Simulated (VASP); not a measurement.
# Li2Si (R-3m) in VASP: a series of runs

Runs on Li2Si. Level: PBEsol. Tasks: single point.

Program: VASP 6.6.1. These are calculated values, not measurements. Logs are shortened: lines on timing, memory, paths and dates and some standing lists are left out, and cuts for length are marked.

## (1) The cell of the first run

The structure is trigonal, space group R-3m (No. 166). The conventional cell has a = 4.268 Å, b = 4.268 Å, c = 18.085 Å, α = 90.00°, β = 90.00°, γ = 120.00°. Li (site symmetry 3m) has 6 Si at 2.55 to 2.93 Å and 7 Li at 2.63 to 3.08 Å within 3.4 Å. Li (site symmetry 3m) has 4 Si at 2.60 to 2.74 Å and 7 Li at 2.78 to 3.08 Å within 3.4 Å. Si (site symmetry 3m) has 1 Si at 2.22 Å and 7 Li at 2.55 to 2.74 Å within 2.9 Å.

## (2) Single point, PBEsol

File INCAR:

```
ALGO = Normal
EDIFF = 1E-6
ENCUT = 520
GGA = PS
ISIF = 2
ISMEAR = 1
LASPH = True
LCHARG = True
LELF = True
LREAL = False
LVHAR = True
LWAVE = False
NBANDS = 19
NELM = 80
PREC = Accurate
SIGMA = 0.1
```

File KPOINTS:

```
k-points
0
Gamma
  6 6 6
```

File POSCAR:

```
Li2Si
1.0
    2.1341667885      1.2321616578      6.0284704250
   -2.1341667885      1.2321616578      6.0284704250
    0.0000000000     -2.4643233157      6.0284704250
Li Si
4 2
Direct
    0.3590000000      0.3590000000      0.3590000000
    0.6410000000      0.6410000000      0.6410000000
    0.7949500000      0.7949500000      0.7949500000
    0.2050500000      0.2050500000      0.2050500000
    0.0614700000      0.0614700000      0.0614700000
    0.9385300000      0.9385300000      0.9385300000
```

Potentials or basis: VASP PAW PBE potentials, release 64 (Li_sv, Si).

On the command line:

```bash
$ cat potpaw_PBE.64/Li_sv/POTCAR potpaw_PBE.64/Si/POTCAR > POTCAR
$ mpirun -np 1 vasp_std > vasp.out
```

OUTCAR:

```text
EDIFF = 1E-6
   ENCUT = 520
   GGA = PS
   ISIF = 2
   ISMEAR = 1
   LASPH = True
   LREAL = False
   NELM = 80
   PREC = Accurate

 ion  position               nearest neighbor table
   1  0.359  0.359  0.359-   5 2.55   5 2.55   5 2.55
   2  0.641  0.641  0.641-   6 2.55   6 2.55   6 2.55
   3  0.795  0.795  0.795-   6 2.60   5 2.74   5 2.74   5 2.74
   4  0.205  0.205  0.205-   5 2.60   6 2.74   6 2.74   6 2.74
   5  0.061  0.061  0.061-   6 2.22   1 2.55   1 2.55   1 2.55   4 2.60   3 2.74   3 2.74   3 2.74

   6  0.939  0.939  0.939-   5 2.22   2 2.55   2 2.55   2 2.55   3 2.60   4 2.74   4 2.74   4 2.74

  LATTYP: Found a trigonal (rhomboedric) cell.
 ALAT       =     6.5127064956
 COS(alpha) =     0.7852349057

  Lattice vectors:

 A1 = (   2.1341667885,   1.2321616578,   6.0284704250)
 A2 = (  -2.1341667885,   1.2321616578,   6.0284704250)
 A3 = (   0.0000000000,  -2.4643233157,   6.0284704250)

Analysis of symmetry for initial positions (statically):
=====================================================================
 Subroutine PRICEL returns:
 Original cell was already a primitive cell.

 Routine SETGRP: Setting up the symmetry group for a
 trigonal (rhombohedral) supercell.

 Subroutine GETGRP returns: Found 12 space group operations
 (whereof 12 operations were pure point group operations)
 out of a pool of 12 trial point group operations.

The static configuration has the point symmetry D_3d.

Analysis of symmetry for dynamics (positions and initial velocities):
=====================================================================
 Subroutine PRICEL returns:
 Original cell was already a primitive cell.

 Routine SETGRP: Setting up the symmetry group for a
 trigonal (rhombohedral) supercell.

 Subroutine GETGRP returns: Found 12 space group operations
 (whereof 12 operations were pure point group operations)
 out of a pool of 12 trial point group operations.

The dynamic configuration has the point symmetry D_3d.

 Subroutine INISYM returns: Found 12 space group operations
 (whereof 12 operations are pure point group operations),
 and found     1 'primitive' translations

----------------------------------------------------------------------------------------

                                     Primitive cell

  volume of cell :      95.1162

  direct lattice vectors                    reciprocal lattice vectors
     2.134166788  1.232161658  6.028470425     0.234283470  0.135263637  0.055293185
    -2.134166788  1.232161658  6.028470425    -0.234283470  0.135263637  0.055293185
     0.000000000 -2.464323316  6.028470425     0.000000000 -0.270527273  0.055293185

  length of vectors
     6.512706496  6.512706496  6.512706432     0.276120140  0.276120140  0.276120158

  position of ions in fractional coordinates (direct lattice)
     0.359000000  0.359000000  0.359000000
     0.641000000  0.641000000  0.641000000
     0.794950000  0.794950000  0.794950000
     0.205050000  0.205050000  0.205050000
     0.061470000  0.061470000  0.061470000
     0.938530000  0.938530000  0.938530000

  ion indices of the primitive-cell ions
   primitive index   ion index
                 1           1
                 2           2
                 3           3
                 4           4
                 5           5
                 6           6

----------------------------------------------------------------------------------------

 KPOINTS: k-points

Automatic generation of k-mesh.
 Grid dimensions read from file:
 generate k-points for:    6    6    6

 Generating k-lattice:

  Cartesian coordinates                     Fractional coordinates (reciprocal lattice)
     0.039047245  0.022543939  0.009215531     0.166666667  0.000000000  0.000000000
    -0.039047245  0.022543939  0.009215531     0.000000000  0.166666667  0.000000000
     0.000000000 -0.045087879  0.009215531     0.000000000  0.000000000  0.166666667

  Length of vectors
     0.046020023  0.046020023  0.046020026

  Shift w.r.t. Gamma in fractional coordinates (k-lattice)
     0.000000000  0.000000000  0.000000000

 Subroutine IBZKPT returns following result:
 ===========================================

 Found     32 irreducible k-points:

 Following reciprocal coordinates:
            Coordinates               Weight
  0.000000  0.000000  0.000000      1.000000
  0.166667  0.000000  0.000000      6.000000
  0.333333  0.000000  0.000000      6.000000
  0.500000  0.000000  0.000000      3.000000
  0.166667  0.166667  0.000000      6.000000
  0.333333  0.166667  0.000000     12.000000
[... 16 lines left out ...]
  0.500000  0.500000  0.166667      6.000000
 -0.333333  0.500000  0.166667     12.000000
 [... further k-points ...]
   k-points           NKPTS =     32   k-points in BZ     NKDIM =     32   number of bands    NBANDS=     19
   number of dos      NEDOS =    301   number of ions     NIONS =      6
   total plane-waves  NPLWV = 110592
   dimension x,y,z NGX =    48 NGY =   48 NGZ =   48
   dimension x,y,z NGXF=    96 NGYF=   96 NGZF=   96
   ions per type =               4   2
   NGX,Y,Z   is equivalent  to a cutoff of  12.25, 12.25, 12.25 a.u.
   NGXF,Y,Z  is equivalent  to a cutoff of  24.51, 24.51, 24.51 a.u.
 SYSTEM =  unknown system
   PREC   = accura    normal or accurate (medium, high low for compatibility)
   ISTART =      0    job   : 0-new  1-cont  2-samecut
   ICHARG =      2    charge: 1-file 2-atom 10-const
   ISPIN  =      1    spin polarized calculation?
   LNONCOLLINEAR =      F non collinear calculations
   LSORBIT =      F    spin-orbit coupling
   LASPH  =      T    aspherical Exc in radial PAW
   ENCUT  =  520.0 eV  38.22 Ry    6.18 a.u.  12.11 12.11 12.11*2*pi/ulx,y,z
   NELM   =     80;   NELMIN=  2; NELMDL= -5     # of ELM steps
   EDIFF  = 0.1E-05   stopping-criterion for ELM
   LREAL  =      F    real-space projection
   EDIFFG = 0.1E-04   stopping-criterion for IOM
   NSW    =      0    number of steps for IOM
   IBRION =     -1    ionic relax: 0-MD 1-quasi-New 2-CG
   NFREE  =      0    steps in history (QN), initial steepest desc. (CG)
   ISIF   =      2    stress and relaxation
   ISYM   =      2    0-nonsym 1-usesym 2-fastsym
   POTIM  = 0.5000    time-step for ionic-motion
   TEBEG  =    0.0;   TEEND  =   0.0 temperature during run
   PSTRESS=    0.0 pullay stress
   NELECT =      20.0000    total number of electrons
   NUPDOWN=      -1.0000    fix difference up-down
   EMIN   =  10.00;   EMAX   =-10.00  energy-range for DOS
   EFERMI =   0.00;   METHOD = LEGACY
   ISMEAR =     1;   SIGMA  =   0.10  broadening in eV -4-tet -1-fermi 0-gaus
   EFERMI_NEDOS =   21; number of points for ismear=-14 and -15
   IALGO  =     38    algorithm
   IMIX   =      4    mixing-type and parameters
     AMIX     =   0.40;   BMIX     =  1.00
     AMIX_MAG =   1.60;   BMIX_MAG =  1.00
  volume/ion in A,a.u.               =      15.85       106.98
  Fermi-wavevector in a.u.,A,eV,Ry     =   0.973494  1.839637 12.894117  0.947691
  Thomas-Fermi vector in A             =   2.103878
   LORBIT       =      0    0 simple, 1 ext, 2 COOP (PROOUT), +10 PAW based schemes
   GGA     = PS    functional components
   LHFCALC =     F    Hartree Fock is set to
   AEXX    =    0.0000 exact exchange contribution
   IVDW    =     0    specifies the selected vdW correction
   LEPSILON=     F    determine dielectric tensor
   LRPA    =     F    only Hartree local field effects (RPA)
 non-spin polarized calculation
 Methfessel and Paxton  Order N= 1 SIGMA  =   0.10
  energy-cutoff  :      520.00
  volume of cell :       95.12
 maximum number of plane-waves:      2578
   NGX = 25   NGY = 25   NGZ = 25

 number of electron      20.0000003 magnetization

 Free energy of the ion-electron system (eV)
  ---------------------------------------------------
  ext. energy  EPLUGINS =         0.00000000
  ---------------------------------------------------
  free energy    TOTEN  =       -20.67408637 eV

  energy without entropy =      -20.67306760  energy(sigma->0) =      -20.67374678

 E-fermi :   3.3973     XC(G=0):  -8.6587

 val. band max:        3.3951248049   @ k =  -0.1667   0.3333   0.1667
 cond. band min:       3.4904372548   @ k =  -0.3333   0.3333   0.1667
 fundamental gap:      0.0953124499
 Fermi energy:         3.3973318871

 k-point     1 :       0.0000    0.0000    0.0000
  band No.  band energies     occupation
      1     -42.0585      2.00000
      2     -42.0344      2.00000
      3     -41.8241      2.00000
      4     -41.7745      2.00000
      5      -6.1212      2.00000
      6      -2.5830      2.00000
[... 11 lines left out ...]
     18       9.0219      0.00000
     19      10.4633      0.00000

 k-point     2 :       0.1667    0.0000    0.0000
  band No.  band energies     occupation
      1     -42.0571      2.00000
      2     -42.0358      2.00000
      3     -41.8212      2.00000
      4     -41.7774      2.00000
      5      -5.9994      2.00000
      6      -2.4540      2.00000
[... 11 lines left out ...]
     18       9.7348      0.00000
     19      10.0388      0.00000

 k-point     3 :       0.3333    0.0000    0.0000
  band No.  band energies     occupation
      1     -42.0532      2.00000
      2     -42.0394      2.00000
      3     -41.8135      2.00000
      4     -41.7849      2.00000
      5      -5.7170      2.00000
      6      -2.1447      2.00000
[... 11 lines left out ...]
     18      10.5288      0.00000
     19      10.5882      0.00000

 k-point     4 :       0.5000    0.0000    0.0000
  band No.  band energies     occupation
      1     -42.0501      2.00000
      2     -42.0423      2.00000
      3     -41.8074      2.00000
      4     -41.7909      2.00000
      5      -5.5484      2.00000
      6      -1.9524      2.00000
[... 11 lines left out ...]
     18      10.7100      0.00000
     19      12.3403      0.00000

 k-point     5 :       0.1667    0.1667    0.0000
  band No.  band energies     occupation
      1     -42.0570      2.00000
      2     -42.0359      2.00000
      3     -41.8212      2.00000
      4     -41.7774      2.00000
      5      -5.9910      2.00000
      6      -2.5297      2.00000
[... 11 lines left out ...]
     18       9.3876      0.00000
     19       9.6358      0.00000

 k-point     6 :       0.3333    0.1667    0.0000
  band No.  band energies     occupation
      1     -42.0543      2.00000
      2     -42.0384      2.00000
      3     -41.8158      2.00000
      4     -41.7827      2.00000
      5      -5.7811      2.00000
      6      -2.3427      2.00000
[... 11 lines left out ...]
     18      10.0826      0.00000
     19      10.1504      0.00000

 k-point     7 :       0.5000    0.1667   -0.0000
  band No.  band energies     occupation
      1     -42.0502      2.00000
      2     -42.0423      2.00000
      3     -41.8075      2.00000
      4     -41.7910      2.00000
      5      -5.5435      2.00000
      6      -2.0190      2.00000
[... 11 lines left out ...]
     18      10.1887      0.00000
     19      11.3779      0.00000

 k-point     8 :      -0.3333    0.1667    0.0000
  band No.  band energies     occupation
      1     -42.0502      2.00000
      2     -42.0423      2.00000
      3     -41.8075      2.00000
      4     -41.7909      2.00000
      5      -5.5551      2.00000
      6      -1.9073      2.00000
[... 256 lines left out ...]
 k-point    20 :       0.5000    0.3333    0.1667
  band No.  band energies     occupation
      1     -42.0542      2.00000
      2     -42.0386      2.00000
      3     -41.8158      2.00000
      4     -41.7828      2.00000
      5      -5.7405      2.00000
      6      -2.6298      2.00000
[... 11 lines left out ...]
     18       9.6121      0.00000
     19      10.0888      0.00000

 k-point    21 :      -0.3333    0.3333    0.1667
  band No.  band energies     occupation
      1     -42.0501      2.00000
      2     -42.0424      2.00000
      3     -41.8075      2.00000
      4     -41.7910      2.00000
      5      -5.5244      2.00000
      6      -2.1665      2.00000
[... 11 lines left out ...]
     18      11.2618      0.00000
     19      11.4489      0.00000

 k-point    22 :      -0.1667    0.3333    0.1667
  band No.  band energies     occupation
      1     -42.0502      2.00000
      2     -42.0422      2.00000
      3     -41.8075      2.00000
      4     -41.7909      2.00000
      5      -5.5481      2.00000
      6      -1.9668      2.00000
[... 11 lines left out ...]
     18      10.7519      0.00000
     19      11.1153      0.00000

 k-point    23 :       0.5000    0.5000    0.1667
  band No.  band energies     occupation
      1     -42.0530      2.00000
      2     -42.0396      2.00000
      3     -41.8135      2.00000
      4     -41.7849      2.00000
      5      -5.6611      2.00000
      6      -2.5541      2.00000
[... 11 lines left out ...]
     18       9.9058      0.00000
     19      10.3975      0.00000

 k-point    24 :      -0.3333    0.5000    0.1667
  band No.  band energies     occupation
      1     -42.0501      2.00000
      2     -42.0424      2.00000
      3     -41.8075      2.00000
      4     -41.7910      2.00000
      5      -5.5170      2.00000
      6      -2.2149      2.00000
[... 11 lines left out ...]
     18      10.5753      0.00000
     19      11.3103      0.00000

 [... further k-points ...]
[... 5 lines left out ...]
  --------------------------------------------------------------------------------------
  -------------------------------------------------------------------------------------
  Total        0.7397580      0.7397579      1.5350095      0.0000000     -0.0000000      0.0000000
  in kB       12.4607975     12.4607953     25.8563495      0.0000000     -0.0000000      0.0000000
  external PRESSURE =      16.9259808 kB  Pullay stress =       0.0000000 kB

 VOLUME and BASIS-vectors are now :
 -----------------------------------------------------------------------------
  energy-cutoff  :      520.00
  volume of cell :       95.12
      direct lattice vectors                 reciprocal lattice vectors
     2.134166788  1.232161658  6.028470425     0.234283470  0.135263637  0.055293185
    -2.134166788  1.232161658  6.028470425    -0.234283470  0.135263637  0.055293185
     0.000000000 -2.464323316  6.028470425     0.000000000 -0.270527273  0.055293185

 POSITION                                       TOTAL-FORCE (eV/Angst)
 -----------------------------------------------------------------------------------
      0.00000     -0.00000      6.49266         0.000000      0.000000     -0.113105
      0.00000     -0.00000     11.59275         0.000000     -0.000000      0.113105
      0.00000     -0.00000     14.37700         0.000000      0.000000     -0.005807
      0.00000     -0.00000      3.70841         0.000000     -0.000000      0.005807
      0.00000     -0.00000      1.11171         0.000000     -0.000000      0.518712
      0.00000     -0.00000     16.97370         0.000000      0.000000     -0.518712
 -----------------------------------------------------------------------------------
    total drift:                               -0.000000      0.000000     -0.000000

  FREE ENERGIE OF THE ION-ELECTRON SYSTEM (eV)
  ---------------------------------------------------
  free  energy   TOTEN  =       -20.6740863681 eV

  energy  without entropy=      -20.6730675975  energy(sigma->0) =      -20.67374678
```

It took 2 min on 1 thread of Intel Xeon Platinum 8259CL at 2.50GHz (Skylake/Cascade Lake), shared host; peak memory 0.3 GiB.

Results:

```
Free energy            : -20.6741 eV
Largest force          : 0.519 eV/Å
Band gap on the k mesh : zero (band 10 reaches 5.17 eV, above the bottom of band 11 at 2.83 eV)
```

Forces on the atoms (eV/Å):
```
Li   0.000  0.000 -0.113
Li   0.000  0.000  0.113
Li   0.000  0.000 -0.006
Li   0.000  0.000  0.006
Si   0.000  0.000  0.519
Si   0.000  0.000 -0.519
```

Caveat: the cutoff is under 1.25 times the usual one of these potentials, so pressure, stress and relaxed cells hold a basis-set (Pulay) error; the PAW data sets were made with another functional, which shifts forces and pressure a little.

(Part 1 of 2 ends here.)
